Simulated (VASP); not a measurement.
# Si (P6_422) in VASP: further runs

Si is run at these levels: PBE; tasks: single point, relaxation of cell and atoms.

All numbers are computed with VASP 6.6.1; they aren't measurements. Logs are shortened: lines on timing, memory, paths and dates and some standing lists are left out, and cuts for length are marked.

### Step 1. The cell of the first run

Symmetry: P6_422, No. 181, hexagonal system. Conventional cell: a = 3.586 Å, b = 3.586 Å, c = 3.927 Å, α = 90.00°, β = 90.00°, γ = 120.00°. Within 2.9 Å of Si (site symmetry 222) lie 4 Si at 2.22 Å.

### Step 2. Single point, PBE

INCAR

```
  ALGO = Normal
  EDIFF = 1E-6
  ENCUT = 520
  GGA = PE
  ISIF = 2
  ISMEAR = 0
  LASPH = T
  LCHARG = F
  LREAL = F
  LWAVE = F
  NBANDS = 13
  NELM = 60
  PREC = Accurate
  SIGMA = 0.1
```

KPOINTS

```
k-points
0
Gamma
  6 6 4
```

POSCAR

```
Si
1.0
    3.5861119000      0.0000000000      0.0000000000
   -1.7930559500      3.1056640000      0.0000000000
    0.0000000000      0.0000000000      3.9268503100
Si
3
Direct
    0.0000000000      0.5000000000      0.3333333300
    0.5000000000      0.5000000000      0.6666666700
    0.5000000000      0.0000000000      0.0000000000
```

Potentials or basis: VASP PAW PBE potentials, release 64 (Si).

Run with:

```sh
$ cat potpaw_PBE.64/Si/POTCAR > POTCAR
$ mpirun -np 1 vasp_std > vasp.out
```

OUTCAR:

```text
EDIFF = 1E-6
   ENCUT = 520
   GGA = PE
   ISIF = 2
   ISMEAR = 0
   LASPH = T
   LREAL = F
   NELM = 60
   PREC = Accurate

 ion  position               nearest neighbor table
   1  0.000  0.500  0.333-   3 2.22   3 2.22   2 2.22   2 2.22
   2  0.500  0.500  0.667-   3 2.22   3 2.22   1 2.22   1 2.22
   3  0.500  0.000  0.000-   1 2.22   2 2.22   2 2.22   1 2.22

  LATTYP: Found a hexagonal cell.
 ALAT       =     3.5861119000
 C/A-ratio  =     1.0950161120

  Lattice vectors:

 A1 = (   3.5861119000,   0.0000000000,   0.0000000000)
 A2 = (  -1.7930559500,   3.1056640000,   0.0000000000)
 A3 = (   0.0000000000,   0.0000000000,   3.9268503100)

Analysis of symmetry for initial positions (statically):
=====================================================================
 Subroutine PRICEL returns:
 Original cell was already a primitive cell.

 Routine SETGRP: Setting up the symmetry group for a
 hexagonal supercell.

 Subroutine GETGRP returns: Found 12 space group operations
 (whereof  4 operations were pure point group operations)
 out of a pool of 24 trial point group operations.

The static configuration has the point symmetry D_2 .
 The point group associated with its full space group is D_6 .

Analysis of symmetry for dynamics (positions and initial velocities):
=====================================================================
 Subroutine PRICEL returns:
 Original cell was already a primitive cell.

 Routine SETGRP: Setting up the symmetry group for a
 hexagonal supercell.

 Subroutine GETGRP returns: Found 12 space group operations
 (whereof  4 operations were pure point group operations)
 out of a pool of 24 trial point group operations.

The dynamic configuration has the point symmetry D_2 .
 The point group associated with its full space group is D_6 .

 Subroutine INISYM returns: Found 12 space group operations
 (whereof  4 operations are pure point group operations),
 and found     1 'primitive' translations

----------------------------------------------------------------------------------------

                                     Primitive cell

  volume of cell :      43.7343

  direct lattice vectors                    reciprocal lattice vectors
     3.586111900  0.000000000  0.000000000     0.278853541  0.160996167  0.000000000
    -1.793055950  3.105664000  0.000000000     0.000000000  0.321992334  0.000000000
     0.000000000  0.000000000  3.926850310     0.000000000  0.000000000  0.254657021

  length of vectors
     3.586111900  3.586111895  3.926850310     0.321992334  0.321992334  0.254657021

  position of ions in fractional coordinates (direct lattice)
     0.000000000  0.500000000  0.333333330
     0.500000000  0.500000000  0.666666670
     0.500000000  0.000000000  0.000000000

  ion indices of the primitive-cell ions
   primitive index   ion index
                 1           1
                 2           2
                 3           3

----------------------------------------------------------------------------------------

 KPOINTS: k-points

Automatic generation of k-mesh.
 Grid dimensions read from file:
 generate k-points for:    6    6    4

 Generating k-lattice:

  Cartesian coordinates                     Fractional coordinates (reciprocal lattice)
     0.046475590  0.026832695  0.000000000     0.166666667  0.000000000  0.000000000
     0.000000000  0.053665389  0.000000000     0.000000000  0.166666667  0.000000000
     0.000000000  0.000000000  0.063664255     0.000000000  0.000000000  0.250000000

  Length of vectors
     0.053665389  0.053665389  0.063664255

  Shift w.r.t. Gamma in fractional coordinates (k-lattice)
     0.000000000  0.000000000  0.000000000

 Subroutine IBZKPT returns following result:
 ===========================================

 Found     21 irreducible k-points:

 Following reciprocal coordinates:
            Coordinates               Weight
  0.000000  0.000000  0.000000      1.000000
  0.166667  0.000000  0.000000      6.000000
  0.333333  0.000000  0.000000      6.000000
  0.500000  0.000000  0.000000      3.000000
  0.166667  0.166667  0.000000      6.000000
  0.333333  0.166667  0.000000     12.000000
[... 13 lines left out ...]
  0.333333  0.166667  0.500000     12.000000
  0.333333  0.333333  0.500000      2.000000
   k-points           NKPTS =     21   k-points in BZ     NKDIM =     21   number of bands    NBANDS=     13
   number of dos      NEDOS =    301   number of ions     NIONS =      3
   total plane-waves  NPLWV =  23520
   dimension x,y,z NGX =    28 NGY =   28 NGZ =   30
   dimension x,y,z NGXF=    56 NGYF=   56 NGZF=   60
   ions per type =               3
   NGX,Y,Z   is equivalent  to a cutoff of  12.98, 12.98, 12.70 a.u.
   NGXF,Y,Z  is equivalent  to a cutoff of  25.96, 25.96, 25.40 a.u.
 SYSTEM =  unknown system
   PREC   = accura    normal or accurate (medium, high low for compatibility)
   ISTART =      0    job   : 0-new  1-cont  2-samecut
   ICHARG =      2    charge: 1-file 2-atom 10-const
   ISPIN  =      1    spin polarized calculation?
   LNONCOLLINEAR =      F non collinear calculations
   LSORBIT =      F    spin-orbit coupling
   LASPH  =      T    aspherical Exc in radial PAW
   ENCUT  =  520.0 eV  38.22 Ry    6.18 a.u.   6.67  6.67  7.30*2*pi/ulx,y,z
   NELM   =     60;   NELMIN=  2; NELMDL= -5     # of ELM steps
   EDIFF  = 0.1E-05   stopping-criterion for ELM
   LREAL  =      F    real-space projection
   EDIFFG = 0.1E-04   stopping-criterion for IOM
   NSW    =      0    number of steps for IOM
   IBRION =     -1    ionic relax: 0-MD 1-quasi-New 2-CG
   NFREE  =      0    steps in history (QN), initial steepest desc. (CG)
   ISIF   =      2    stress and relaxation
   ISYM   =      2    0-nonsym 1-usesym 2-fastsym
   POTIM  = 0.5000    time-step for ionic-motion
   TEBEG  =    0.0;   TEEND  =   0.0 temperature during run
   PSTRESS=    0.0 pullay stress
   NELECT =      12.0000    total number of electrons
   NUPDOWN=      -1.0000    fix difference up-down
   EMIN   =  10.00;   EMAX   =-10.00  energy-range for DOS
   EFERMI =   0.00;   METHOD = LEGACY
   ISMEAR =     0;   SIGMA  =   0.10  broadening in eV -4-tet -1-fermi 0-gaus
   EFERMI_NEDOS =   21; number of points for ismear=-14 and -15
   IALGO  =     38    algorithm
   IMIX   =      4    mixing-type and parameters
     AMIX     =   0.40;   BMIX     =  1.00
     AMIX_MAG =   1.60;   BMIX_MAG =  1.00
  volume/ion in A,a.u.               =      14.58        98.38
  Fermi-wavevector in a.u.,A,eV,Ry     =   1.063803  2.010295 15.397385  1.131676
  Thomas-Fermi vector in A             =   2.199300
   LORBIT       =      0    0 simple, 1 ext, 2 COOP (PROOUT), +10 PAW based schemes
   GGA     = PE    functional components
   LHFCALC =     F    Hartree Fock is set to
   AEXX    =    0.0000 exact exchange contribution
   IVDW    =     0    specifies the selected vdW correction
   LEPSILON=     F    determine dielectric tensor
   LRPA    =     F    only Hartree local field effects (RPA)
 non-spin polarized calculation
 Gauss-broadening in eV      SIGMA  =   0.10
  energy-cutoff  :      520.00
  volume of cell :       43.73
 maximum number of plane-waves:      1209
 NGX is ok and might be reduce to    28
   NGX = 13   NGY = 13   NGZ = 15

 number of electron      12.0000000 magnetization

 Free energy of the ion-electron system (eV)
  ---------------------------------------------------
  ext. energy  EPLUGINS =         0.00000000
  ---------------------------------------------------
  free energy    TOTEN  =       -14.73866834 eV

  energy without entropy =      -14.73757787  energy(sigma->0) =      -14.73812311

 E-fermi :   9.5101     XC(G=0): -10.9082

 val. band max:        9.4957440976   @ k =   0.0000   0.0000   0.2500
 cond. band min:       9.7250441978   @ k =   0.0000   0.0000   0.5000
 fundamental gap:      0.2293001001
 Fermi energy:         9.5101430260

 k-point     1 :       0.0000    0.0000    0.0000
  band No.  band energies     occupation
      1      -4.7344      2.00000
      2       4.0710      2.00000
      3       4.0710      2.00000
      4       6.4795      2.00000
      5       9.3440      1.98122
      6       9.3440      1.98122
      7      11.0618      0.00000
      8      11.0618      0.00000
      9      13.1741      0.00000
     10      15.4155      0.00000
     11      15.4155      0.00000
     12      16.6970      0.00000
     13      18.8220      0.00000

 k-point     2 :       0.1667    0.0000    0.0000
  band No.  band energies     occupation
      1      -4.3417      2.00000
      2       3.9024      2.00000
      3       4.3831      2.00000
      4       5.3402      2.00000
      5       7.7158      2.00000
      6       8.2367      2.00000
      7      12.1061      0.00000
      8      13.0481      0.00000
      9      13.9699      0.00000
     10      14.2756      0.00000
     11      15.2424      0.00000
     12      16.7236      0.00000
     13      17.1202      0.00000

 k-point     3 :       0.3333    0.0000    0.0000
  band No.  band energies     occupation
      1      -3.1960      2.00000
      2       1.5580      2.00000
      3       5.1708      2.00000
      4       5.6804      2.00000
      5       6.5711      2.00000
      6       7.3259      2.00000
      7      10.4634      0.00000
      8      11.3813      0.00000
      9      15.2922      0.00000
     10      15.4308      0.00000
     11      16.0135      0.00000
     12      16.5526      0.00000
     13      16.8797      0.00000

 k-point     4 :       0.5000    0.0000    0.0000
  band No.  band energies     occupation
      1      -1.8617      2.00000
      2      -0.4027      2.00000
      3       5.6478      2.00000
      4       6.1867      2.00000
      5       6.3740      2.00000
      6       7.3584      2.00000
      7       9.0698      2.00000
      8      10.0370      0.00000
      9      15.3216      0.00000
     10      15.3267      0.00000
     11      15.4742      0.00000
     12      16.5512      0.00000
     13      19.3196      0.00000

 k-point     5 :       0.1667    0.1667    0.0000
  band No.  band energies     occupation
      1      -3.5691      2.00000
      2       2.5996      2.00000
      3       4.4463      2.00000
      4       5.4837      2.00000
      5       5.8201      2.00000
      6       8.9988      2.00000
      7      11.8237      0.00000
      8      12.2483      0.00000
      9      12.9710      0.00000
     10      14.2981      0.00000
     11      14.8420      0.00000
     12      17.2942      0.00000
     13      17.9846      0.00000
[... 209 lines left out ...]
 k-point    19 :       0.1667    0.1667    0.5000
  band No.  band energies     occupation
      1      -1.3699      2.00000
      2      -1.2735      2.00000
      3       4.6157      2.00000
      4       5.3744      2.00000
      5       6.7162      2.00000
      6       7.4602      2.00000
      7      12.5603      0.00000
      8      12.5795      0.00000
      9      13.4513      0.00000
     10      14.6633      0.00000
     11      17.2753      0.00000
     12      17.7883      0.00000
     13      19.1618      0.00000

 k-point    20 :       0.3333    0.1667    0.5000
  band No.  band energies     occupation
      1      -0.1750      2.00000
      2       0.2305      2.00000
      3       2.3332      2.00000
      4       3.2954      2.00000
      5       5.6418      2.00000
      6       6.1709      2.00000
      7      12.4207      0.00000
      8      12.6038      0.00000
      9      15.6213      0.00000
     10      17.1771      0.00000
     11      18.0693      0.00000
     12      18.7871      0.00000
     13      19.0621      0.00000

 k-point    21 :       0.3333    0.3333    0.5000
  band No.  band energies     occupation
      1       0.6614      2.00000
      2       1.4920      2.00000
      3       1.4920      2.00000
      4       2.6412      2.00000
      5       4.5791      2.00000
      6       4.5791      2.00000
      7      15.2131      0.00000
      8      15.2131      0.00000
      9      15.6235      0.00000
     10      15.7006      0.00000
     11      17.4869      0.00000
     12      17.4869      0.00000
     13      19.8709      0.00000

------------------------ aborting loop because EDIFF is reached ----------------------------------------

  FORCE on cell =-STRESS in cart. coord.  units (eV):
  Direction    XX          YY          ZZ          XY          YZ          ZX
  --------------------------------------------------------------------------------------
  -------------------------------------------------------------------------------------
  Total        9.4822726      9.4822726      7.9726873      0.0000000      0.0000000      0.0000000
  in kB      347.3764455    347.3764441    292.0738406      0.0000000      0.0000000      0.0000000
  external PRESSURE =     328.9422434 kB  Pullay stress =       0.0000000 kB

 VOLUME and BASIS-vectors are now :
 -----------------------------------------------------------------------------
  energy-cutoff  :      520.00
  volume of cell :       43.73
      direct lattice vectors                 reciprocal lattice vectors
     3.586111900  0.000000000  0.000000000     0.278853541  0.160996167  0.000000000
    -1.793055950  3.105664000  0.000000000     0.000000000  0.321992334  0.000000000
     0.000000000  0.000000000  3.926850310     0.000000000  0.000000000  0.254657021

 POSITION                                       TOTAL-FORCE (eV/Angst)
 -----------------------------------------------------------------------------------
     -0.89653      1.55283      1.30895         0.000000      0.000000      0.000000
      0.89653      1.55283      2.61790         0.000000     -0.000000     -0.000000
      1.79306      0.00000      0.00000        -0.000000      0.000000      0.000000
 -----------------------------------------------------------------------------------
    total drift:                                0.000000     -0.000000     -0.000001

  FREE ENERGIE OF THE ION-ELECTRON SYSTEM (eV)
  ---------------------------------------------------
  free  energy   TOTEN  =       -14.7386683405 eV

  energy  without entropy=      -14.7375778730  energy(sigma->0) =      -14.73812311
```

Run time: 23 s. Hardware: 1 thread of AMD EPYC 7R13, shared host; peak memory 0.12 GiB.

What came out:

| Quantity | Value |
| --- | --- |
| Free energy | -14.7387 eV |
| Pressure | 32.9 GPa |
| Band gap on the k mesh | zero (band 6 reaches 10.00 eV, above the bottom of band 7 at 9.07 eV) |

Stress tensor (GPa, compression positive):
```
34.74  0.00  0.00
 0.00 34.74  0.00
 0.00  0.00 29.21
```

Caveat: the k points lie up to 0.40 Å⁻¹ apart.

### Step 3. Single point, PBE

This run uses another cell than the first one, of 18.06 Å³/atom, 1.239 times its volume.

INCAR

```
SYSTEM = Si
PREC = Accurate ; ENCUT = 520
EDIFF = 1E-6 ; ISMEAR = 0
SIGMA = 0.1 ; LREAL = .FALSE.
LASPH = .TRUE. ; NELM = 60
ALGO = Normal ; ISIF = 2
LWAVE = .FALSE. ; LCHARG = .FALSE.
GGA = PE ; NBANDS = 13
```

KPOINTS

```
regular mesh
0
G
  6 6 4
  0 0 0
```

POSCAR

```
Si
1.0
    3.9031587042      0.0000000000      0.0000000000
   -1.9515793521      3.3802345928      0.0000000000
    0.0000000000      0.0000000000      4.1070328541
Si
3
Direct
    0.0000000000      0.5000000000      0.3333333333
    0.5000000000      0.5000000000      0.6666666667
    0.5000000000      0.0000000000      0.0000000000
```

Potentials or basis: VASP PAW PBE potentials, release 64 (Si).

Run with:

```sh
$ cat potpaw_PBE.64/Si/POTCAR > POTCAR
$ mpirun -np 1 vasp_std > vasp.out
```

Run time: 26 s. Hardware: 1 thread of AMD EPYC 7R13, shared host; peak memory 0.13 GiB.

It converged, with:

* Free energy: -15.6537 eV
* Pressure: 0.1 GPa
* Band gap on the k mesh: zero (band 6 reaches 7.48 eV, above the bottom of band 7 at 7.28 eV)

Stress tensor (GPa, compression positive):
```
0.11 0.00 0.00
0.00 0.11 0.00
0.00 0.00 0.01
```

Levels at points of the mesh, in eV from the Fermi level:
| k point | band 4 | band 5 | band 6 | band 7 | band 8 | band 9 |
| --- | --- | --- | --- | --- | --- | --- |
| (0.00, 0.00, 0.00) | -3.25 | -0.64 | -0.64 | 0.96 | 0.96 | 3.66 |
| (0.50, 0.00, 0.00) | -3.10 | -2.71 | -1.81 | 0.07 | 0.63 | 4.40 |
| (0.00, 0.00, 0.50) | -1.60 | -0.36 | 0.27 | 1.68 | 2.41 | 2.41 |
| (0.50, 0.00, 0.50) | -5.79 | -2.11 | -1.67 | 0.06 | 0.60 | 6.59 |

Caveat: the k points lie up to 0.38 Å⁻¹ apart.

(Part 1 of 2 ends here.)
